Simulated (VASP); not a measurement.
# ZrO2: what each functional gives, and what it costs

Wanted: bands and gap of ZrO2 from one functional after another. The levels: LDA, PBE, r2SCAN, TB-mBJ, AM05, LAK, HSE06 and PBE + SOC. The start is a cell from a database of measured crystal structures.

Calculated with VASP 6.6.1; LDA; plane waves and PAW (Zr_sv, O), in the first sound run; inputs show where later runs differ.

### 1. Starting point

The structure is monoclinic, space group P2_1/c (No. 14). Conventional cell: a = 5.146 Å, b = 5.208 Å, c = 5.315 Å, α = 90.00°, β = 99.25°, γ = 90.00°. Nearest to Zr lie 7 O at 2.05 to 2.27 Å. Nearest to O lie 3 Zr at 2.05 to 2.16 Å. O has 4 Zr at 2.15 to 2.27 Å nearest. Farther neighbours and most contacts between anions are not listed.

Coordinates:

```cif
data_structure
_symmetry_space_group_name_H-M 'P2_1/c'
_symmetry_Int_Tables_number 14
_cell_length_a 5.1462
_cell_length_b 5.2082
_cell_length_c 5.3155
_cell_angle_alpha 90.000
_cell_angle_beta 99.249
_cell_angle_gamma 90.000
_cell_volume 140.62
loop_
_atom_site_label
_atom_site_type_symbol
_atom_site_symmetry_multiplicity
_atom_site_Wyckoff_symbol
_atom_site_fract_x
_atom_site_fract_y
_atom_site_fract_z
_atom_site_occupancy
Zr1 Zr 4 e 0.27540 0.03950 0.20830 1
O1 O 4 e 0.07000 0.33170 0.34470 1
O2 O 4 e 0.44960 0.75690 0.47920 1
```

### 2. Bands with LDA, k 3×3×3

The mesh alone shows little of the dispersion and can miss band extrema, so KPOINTS_OPT adds a path through the symmetry points after the self-consistent cycle. LDA, the lowest rung, knows the local density alone.

Contents of INCAR:

```
SYSTEM = ZrO2
PREC = Accurate
ENCUT = 520
EDIFF = 1E-06
NELM = 100
ISMEAR = 0
SIGMA = 0.02
LREAL = .FALSE.
ALGO = Normal
GGA = CA
NBANDS = 76
LASPH = .TRUE.
LORBIT = 11
LWAVE = .FALSE.
LCHARG = .FALSE.
KPAR = 2
NCORE = 4
```

Contents of POSCAR:

```
ZrO2
1.0
    5.1462000000      0.0000000000      0.0000000000
    0.0000000000      5.2082000000      0.0000000000
   -0.8543355407      0.0000000000      5.2463940982
Zr O
4 8
Direct
    0.2754000000      0.0395000000      0.2083000000
    0.7246000000      0.5395000000      0.2917000000
    0.7246000000      0.9605000000      0.7917000000
    0.2754000000      0.4605000000      0.7083000000
    0.0700000000      0.3317000000      0.3447000000
    0.9300000000      0.8317000000      0.1553000000
    0.9300000000      0.6683000000      0.6553000000
    0.0700000000      0.1683000000      0.8447000000
    0.4496000000      0.7569000000      0.4792000000
    0.5504000000      0.2569000000      0.0208000000
    0.5504000000      0.2431000000      0.5208000000
    0.4496000000      0.7431000000      0.9792000000
```

Contents of KPOINTS:

```
Automatic mesh
0
Gamma
3 3 3
0 0 0
```

Contents of KPOINTS_OPT:

```
Line mode
12
Line-mode
Reciprocal
  0.00000000   0.00000000   0.00000000 GAMMA
  0.00000000   0.00000000   0.50000000 Y

  0.00000000   0.00000000   0.50000000 Y
 -0.43339257   0.00000000   0.57194875 H

 -0.43339257   0.00000000   0.57194875 H
 -0.50000000   0.00000000   0.50000000 C

 -0.50000000   0.00000000   0.50000000 C
 -0.50000000   0.50000000   0.50000000 E

 -0.50000000   0.50000000   0.50000000 E
 -0.56660743   0.50000000   0.42805125 M1

 -0.56660743   0.50000000   0.42805125 M1
 -0.50000000   0.50000000   0.00000000 A

 -0.50000000   0.50000000   0.00000000 A
 -0.50000000   0.00000000   0.00000000 X

 -0.50000000   0.00000000   0.00000000 X
 -0.56660743   0.00000000   0.42805125 H1

 -0.43339257   0.50000000   0.57194875 M
  0.00000000   0.50000000   0.50000000 D

  0.00000000   0.50000000   0.50000000 D
  0.00000000   0.50000000   0.00000000 Z

  0.00000000   0.00000000   0.50000000 Y
  0.00000000   0.50000000   0.50000000 D
```

PAW data sets: Zr_sv and O (PBE family, release 64).

Started as:

```bash
> mpirun -np 8 vasp_std
```

Log:

```text
[banner, memory and clock lines left out]
running    8 mpi-ranks, on    1 nodes
 distrk:  each k-point on    4 cores,    2 groups
 distr:  one band on    4 cores,    1 groups

 POSCAR found type information on POSCAR ZrO
 POSCAR found :  2 types and      12 ions
|                                                                             |
|               ----> ADVICE to this user running VASP <----                  |
|                                                                             |
|     You enforced a specific xc type in the INCAR file but a different       |
|     [... a line on the potential file left out ...]
|     I HOPE YOU KNOW WHAT YOU ARE DOING!                                     |
|                                                                             |

 LDA part: xc-table for (Slater(with rela. corr.)+CA(PZ))
 , standard interpolation
 POSCAR, INCAR and KPOINTS ok, starting setup
 FFT: planning ... GRIDC
 FFT: planning ... GRID_SOFT
 FFT: planning ... GRID
 WAVECAR not read
 entering main loop
       N       E                     dE             d eps       ncg     rms          rms(c)
DAV:   1     0.868010540852E+03    0.86801E+03   -0.51943E+04  1520   0.129E+03
DAV:   2    -0.734460806671E+02   -0.94146E+03   -0.88381E+03  1692   0.383E+02
DAV:   3    -0.143208081440E+03   -0.69762E+02   -0.69055E+02  1992   0.974E+01
DAV:   4    -0.148461149533E+03   -0.52531E+01   -0.52277E+01  2296   0.191E+01
DAV:   5    -0.148610524539E+03   -0.14938E+00   -0.14936E+00  1908   0.306E+00    0.542E+01
DAV:   6    -0.126738357538E+03    0.21872E+02   -0.58523E+01  1800   0.379E+01    0.193E+01
DAV:   7    -0.126375614987E+03    0.36274E+00   -0.59290E+00  1876   0.880E+00    0.165E+01
DAV:   8    -0.126305138288E+03    0.70477E-01   -0.19888E+00  1656   0.641E+00    0.100E+01
DAV:   9    -0.126132411394E+03    0.17273E+00   -0.59152E-01  1620   0.326E+00    0.161E+00
DAV:  10    -0.126134000126E+03   -0.15887E-02   -0.21736E-02  1976   0.774E-01    0.107E+00
DAV:  11    -0.126132847634E+03    0.11525E-02   -0.33240E-03  1712   0.324E-01    0.210E-01
DAV:  12    -0.126132844440E+03    0.31939E-05   -0.35957E-04  2208   0.708E-02    0.568E-02
DAV:  13    -0.126132838994E+03    0.54466E-05   -0.30002E-05  1724   0.342E-02    0.306E-02
DAV:  14    -0.126132837812E+03    0.11814E-05   -0.72601E-06  1704   0.128E-02    0.535E-03
DAV:  15    -0.126132837792E+03    0.20533E-07   -0.95782E-07   868   0.495E-03
   1 F= -.12613284E+03 E0= -.12613284E+03  d E =-.519261E-39
 Start KPOINTS_OPT (optional k-point list driver)
k-point batch [1-10\132]
       N       E                     dE             ncg
DAV:   1     0.138001302530E+04   -0.48941E+04     1520
DAV:   2    -0.754701284171E+04   -0.89270E+04     1700
DAV:   3    -0.821605623759E+04   -0.66904E+03     2128
DAV:   4    -0.826533745089E+04   -0.49281E+02     2320
DAV:   5    -0.826758316232E+04   -0.22457E+01     1960
DAV:   6    -0.826760129781E+04   -0.18135E-01     2176
DAV:   7    -0.826760173492E+04   -0.43711E-03     2040
DAV:   8    -0.826760173880E+04   -0.38841E-05     1664
DAV:   9    -0.826760173893E+04   -0.13429E-06     1168
[...]
k-point batch [131-132\132]
       N       E                     dE             ncg
DAV:   1     0.163146669990E+05   -0.45475E+04      304
DAV:   2     0.145188107300E+05   -0.17959E+04      348
DAV:   3     0.143828731885E+05   -0.13594E+03      396
DAV:   4     0.143731019591E+05   -0.97712E+01      464
DAV:   5     0.143728011792E+05   -0.30078E+00      368
DAV:   6     0.143727985504E+05   -0.26287E-02      416
DAV:   7     0.143727984726E+05   -0.77824E-04      400
DAV:   8     0.143727984721E+05   -0.50094E-06      328
```

The job ended after 99 s (8 MPI ranks of AMD EPYC 9R14 (Zen 4), shared host; peak memory 1.5 GiB).

Lines that name or quote the potential files are left out of all logs, and their timing lines are given in words.

Parts of OUTCAR (step 2):

```text
ion  position               nearest neighbor table
   1  0.275  0.039  0.208-   5 2.05   6 2.06   9 2.15   8 2.16  10 2.18  12 2.24  11 2.27   3 3.33
                             4 3.45   4 3.45   2 3.46   2 3.46   3 3.47   3 3.58
   2  0.725  0.539  0.292-   6 2.05   5 2.06  10 2.15   7 2.16   9 2.18  11 2.24  12 2.27   4 3.33
                             3 3.45   3 3.45   1 3.46   1 3.46   4 3.47   4 3.58
   3  0.725  0.961  0.792-   7 2.05   8 2.06  11 2.15   6 2.16  12 2.18  10 2.24   9 2.27   1 3.33
                             2 3.45   2 3.45   4 3.46   4 3.46   1 3.47   1 3.58
   4  0.275  0.461  0.708-   8 2.05   7 2.06  12 2.15   5 2.16  11 2.18   9 2.24  10 2.27   2 3.33
                             1 3.45   1 3.45   3 3.46   3 3.46   2 3.47   2 3.58
   5  0.070  0.332  0.345-   1 2.05   2 2.06   4 2.16
   6  0.930  0.832  0.155-   2 2.05   1 2.06   3 2.16
   7  0.930  0.668  0.655-   3 2.05   4 2.06   2 2.16
   8  0.070  0.168  0.845-   4 2.05   3 2.06   1 2.16
   9  0.450  0.757  0.479-   1 2.15   2 2.18   4 2.24   3 2.27
  10  0.550  0.257  0.021-   2 2.15   1 2.18   3 2.24   4 2.27
  11  0.550  0.243  0.521-   3 2.15   4 2.18   2 2.24   1 2.27
  12  0.450  0.743  0.979-   4 2.15   3 2.18   1 2.24   2 2.27

  LATTYP: Found a simple monoclinic cell.
 ALAT       =     5.1462000000
 B/A-ratio  =     1.0120477245
 C/A-ratio  =     1.0328980607
 COS(beta)  =    -0.1607253392

 Subroutine GETGRP returns: Found  4 space group operations
 (whereof  2 operations were pure point group operations)

The static configuration has the point symmetry S_2 .
 The point group associated with its full space group is C_2h.

 Found     10 irreducible k-points:

   k-points           NKPTS =     10   k-points in BZ     NKDIM =     10   number of bands    NBANDS=     76

   dimension x,y,z NGX =    40 NGY =   40 NGZ =   40
   dimension x,y,z NGXF=    80 NGYF=   80 NGZF=   80

   ENCUT  =  520.0 eV  38.22 Ry    6.18 a.u.   9.57  9.68  9.88*2*pi/ulx,y,z

   NELECT =      96.0000    total number of electrons

 k-points in reciprocal lattice and weights: Automatic mesh
   0.00000000  0.00000000  0.00000000       0.037
   0.33333333  0.00000000  0.00000000       0.074
   0.00000000  0.33333333  0.00000000       0.074
   0.33333333  0.33333333  0.00000000       0.148
   0.00000000  0.00000000  0.33333333       0.074
   0.33333333  0.00000000  0.33333333       0.074
  -0.33333333  0.00000000  0.33333333       0.074
   0.00000000  0.33333333  0.33333333       0.148
   0.33333333  0.33333333  0.33333333       0.148
  -0.33333333  0.33333333  0.33333333       0.148

 average (electrostatic) potential at core
       1 -76.3018       2 -76.3018       3 -76.3018       4 -76.3018       5 -67.3760
       6 -67.3760       7 -67.3760       8 -67.3760       9 -67.7070      10 -67.7070
      11 -67.7070      12 -67.7070

 E-fermi :   5.7175

 k-point     1 :       0.0000    0.0000    0.0000
  band No.  band energies     occupation
    ...
     44       4.7149      2.00000
     45       4.9393      2.00000
     46       5.0523      2.00000
     47       5.3473      2.00000
     48       5.5357      2.00000
     49       9.4572      0.00000
     50       9.8360      0.00000
     51      10.1314      0.00000
     52      10.4149      0.00000
     53      10.4785      0.00000
    ...

 k-point     2 :       0.3333    0.0000    0.0000
  band No.  band energies     occupation
    ...
     44       4.7419      2.00000
     45       4.8912      2.00000
     46       4.9645      2.00000
     47       5.0643      2.00000
     48       5.4785      2.00000
     49       9.2592      0.00000
     50       9.8613      0.00000
     51      10.1366      0.00000
     52      10.1536      0.00000
     53      10.7438      0.00000
    ...

 k-point     3 :       0.0000    0.3333    0.0000
  band No.  band energies     occupation
    ...
     44       4.6404      2.00000
     45       4.6473      2.00000
     46       4.8365      2.00000
     47       5.1820      2.00000
     48       5.2305      2.00000
     49      10.0039      0.00000
     50      10.1066      0.00000
     51      10.1553      0.00000
     52      10.3174      0.00000
     53      10.4483      0.00000
    ...

  Total       -4.7147066     -4.9597295     -5.0561110      0.0000000      0.0000000     -0.5530791
  in kB      -53.7192606    -56.5110460    -57.6092151      0.0000000      0.0000000     -6.3017712
  external PRESSURE =     -55.9465072 kB  Pullay stress =       0.0000000 kB

  energy-cutoff  :      520.00
  volume of cell :      140.62
      direct lattice vectors                 reciprocal lattice vectors
     5.146200000  0.000000000  0.000000000     0.194318138  0.000000000  0.031643237
     0.000000000  5.208200000  0.000000000     0.000000000  0.192004915  0.000000000
    -0.854335541  0.000000000  5.246394098     0.000000000  0.000000000  0.190607107

 POSITION                                       TOTAL-FORCE (eV/Angst)
 -----------------------------------------------------------------------------------
      1.23931      0.20572      1.09282         0.198233      0.125807      0.082452
      3.47973      2.80982      1.53037        -0.198233      0.125807     -0.082452
      3.05256      5.00248      4.15357        -0.198233     -0.125807     -0.082452
      0.81214      2.39838      3.71602         0.198233     -0.125807      0.082452
      0.06574      1.72756      1.80843        -0.094715      0.082467      0.056480
      4.65329      4.33166      0.81477         0.094715      0.082467     -0.056480
      4.22612      3.48064      3.43796         0.094715     -0.082467     -0.056480
     -0.36142      0.87654      4.43163        -0.094715     -0.082467      0.056480
      1.90433      3.94209      2.51407         0.046918      0.025038     -0.010451
      2.81470      1.33799      0.10912        -0.046918      0.025038      0.010451
      2.38753      1.26611      2.73232        -0.046918     -0.025038      0.010451
      1.47717      3.87021      5.13727         0.046918     -0.025038     -0.010451
 -----------------------------------------------------------------------------------
    total drift:                                0.000000     -0.000000     -0.000000

  FREE ENERGIE OF THE ION-ELECTRON SYSTEM (eV)
  ---------------------------------------------------
  free  energy   TOTEN  =      -126.1328377918 eV

  energy  without entropy=     -126.1328377918  energy(sigma->0) =     -126.13283779

 total charge
# of ion       s       p       d       tot
------------------------------------------
    1        2.186   6.058   1.420   9.665
    2        2.186   6.058   1.420   9.665
    3        2.186   6.058   1.420   9.665
    4        2.186   6.058   1.420   9.665
    5        1.554   3.509   0.000   5.063
    6        1.554   3.509   0.000   5.063
    7        1.554   3.509   0.000   5.063
    8        1.554   3.509   0.000   5.063
    9        1.547   3.503   0.000   5.050
   10        1.547   3.503   0.000   5.050
   11        1.547   3.503   0.000   5.050
   12        1.547   3.503   0.000   5.050
--------------------------------------------------
tot         21.150  52.281   5.682  79.113

[... 3 further parts left out ...]
```

The PAW data sets were made with PBE, though LDA sets exist; this is a small mismatch. At this level the cell is under a tension of 5.6 GPa, so at these settings it is away from equilibrium.

This step gave:

- electronic steps: 15
- electrons: 96
- bands: 76
- irreducible k points: 10
- symmetry operations: 4
- free energy (TOTEN): -126.1328 eV
- Fermi energy: 5.718 eV
- pressure: -5.595 GPa
- metallic: no
- least gap on mesh and path: 3.580 eV
- least direct gap on mesh and path: 3.633 eV
- valence top at k: 0, 0, 0
- conduction bottom at k: -0.5, 0, 0
- least direct gap at k: -0.5182, 0, 0.1167

Electronic bands along the path, in eV, zero at the valence-band top; v1 is the highest filled band, c1 the lowest empty one:

```
          point     v4     v3     v2     v1    c1    c2    c3    c4
              Γ  -0.60  -0.48  -0.19   0.00  3.92  4.30  4.60  4.88
0.45 of the way  -0.66  -0.53  -0.33  -0.20  3.99  4.32  4.38  4.79
              Y  -0.71  -0.71  -0.46  -0.46  4.19  4.19  4.46  4.46
0.45 of the way  -0.80  -0.69  -0.50  -0.35  3.93  4.09  4.55  4.61
              H  -0.97  -0.72  -0.60  -0.33  3.72  3.89  4.77  4.85
0.45 of the way  -0.96  -0.80  -0.55  -0.39  3.75  3.84  4.81  4.85
              C  -0.91  -0.91  -0.47  -0.47  3.79  3.79  4.84  4.84
0.45 of the way  -0.77  -0.77  -0.60  -0.60  3.84  3.84  4.75  4.75
              E  -1.01  -1.01  -0.69  -0.69  4.03  4.03  4.57  4.57
0.45 of the way  -1.00  -1.00  -0.69  -0.69  4.04  4.04  4.58  4.58
             M1  -0.99  -0.99  -0.67  -0.67  4.05  4.05  4.60  4.60
0.45 of the way  -1.00  -1.00  -0.67  -0.67  4.16  4.16  4.57  4.57
              A  -0.88  -0.88  -0.55  -0.55  4.25  4.25  4.56  4.56
0.45 of the way  -0.92  -0.63  -0.61  -0.39  3.93  4.12  4.62  4.83
              X  -0.66  -0.56  -0.43  -0.08  3.58  4.50  4.55  4.71
0.45 of the way  -0.81  -0.75  -0.47  -0.05  3.60  4.27  4.58  4.76
             H1  -0.97  -0.72  -0.60  -0.33  3.72  3.89  4.77  4.85
      jump to M  -0.99  -0.99  -0.67  -0.67  4.05  4.05  4.60  4.60
0.45 of the way  -0.93  -0.93  -0.62  -0.62  4.09  4.09  4.69  4.69
              D  -0.90  -0.90  -0.62  -0.62  4.31  4.31  4.43  4.43
0.45 of the way  -0.79  -0.79  -0.52  -0.52  4.39  4.39  4.60  4.60
              Z  -0.81  -0.81  -0.40  -0.40  4.48  4.48  4.83  4.83
      jump to Y  -0.71  -0.71  -0.46  -0.46  4.19  4.19  4.46  4.46
0.55 of the way  -0.74  -0.74  -0.60  -0.60  4.22  4.22  4.58  4.58
              D  -0.90  -0.90  -0.62  -0.62  4.31  4.31  4.43  4.43
```

Of the projections kept (Zr, O), the largest for each band there; the rest of the weight can lie on other orbitals:

```
point      v4      v3      v2      v1       c1       c2       c3       c4
    Γ  O 0.92  O 0.94  O 0.96  O 1.00  Zr 0.96  Zr 0.98  Zr 0.87  Zr 0.91
    Y  O 0.92  O 0.92  O 0.95  O 0.95  Zr 0.84  Zr 0.84  Zr 0.95  Zr 0.95
    H  O 0.90  O 0.95  O 0.92  O 0.96  Zr 0.88  Zr 0.89  Zr 0.84  Zr 0.85
    C  O 0.93  O 0.93  O 0.95  O 0.95  Zr 0.88  Zr 0.88  Zr 0.83  Zr 0.83
    E  O 0.88  O 0.88  O 0.93  O 0.93  Zr 0.84  Zr 0.84  Zr 0.91  Zr 0.91
   M1  O 0.88  O 0.88  O 0.93  O 0.93  Zr 0.84  Zr 0.84  Zr 0.91  Zr 0.91
```

Force by atom:

```
atom  x (eV/Å)  y (eV/Å)  z (eV/Å)   size
 Zr1     0.198     0.126     0.082  0.249
 Zr2    -0.198     0.126    -0.082  0.249
 Zr3    -0.198    -0.126    -0.082  0.249
 Zr4     0.198    -0.126     0.082  0.249
  O5    -0.095     0.082     0.056  0.138
  O6     0.095     0.082    -0.056  0.138
  O7     0.095    -0.082    -0.056  0.138
  O8    -0.095    -0.082     0.056  0.138
  O9     0.047     0.025    -0.010  0.054
 O10    -0.047     0.025     0.010  0.054
 O11    -0.047    -0.025     0.010  0.054
 O12     0.047    -0.025    -0.010  0.054
```

The gap is 3.58 eV, indirect, from Γ to X.

[end of part 1 of 5]

[Lines on the potential files, build, host, timing and source positions are cut from VASP's logs without a mark.]

[Logs are printed without paths, hosts, clocks, repeated set-up lines and the standing remarks that a program may print on its own settings, such as how far it seeks lower states.]

[Hosts, paths, dates, database ids (printed as entryN), source tags and the programs' standing remarks are cut or masked in the printed files.]

[A measured line is paired with the nearest computed mode of its activity, which favours agreement.]

[In band tables of VASP the shares of atoms and orbitals are scaled to a sum of 1 inside the atoms' spheres.]
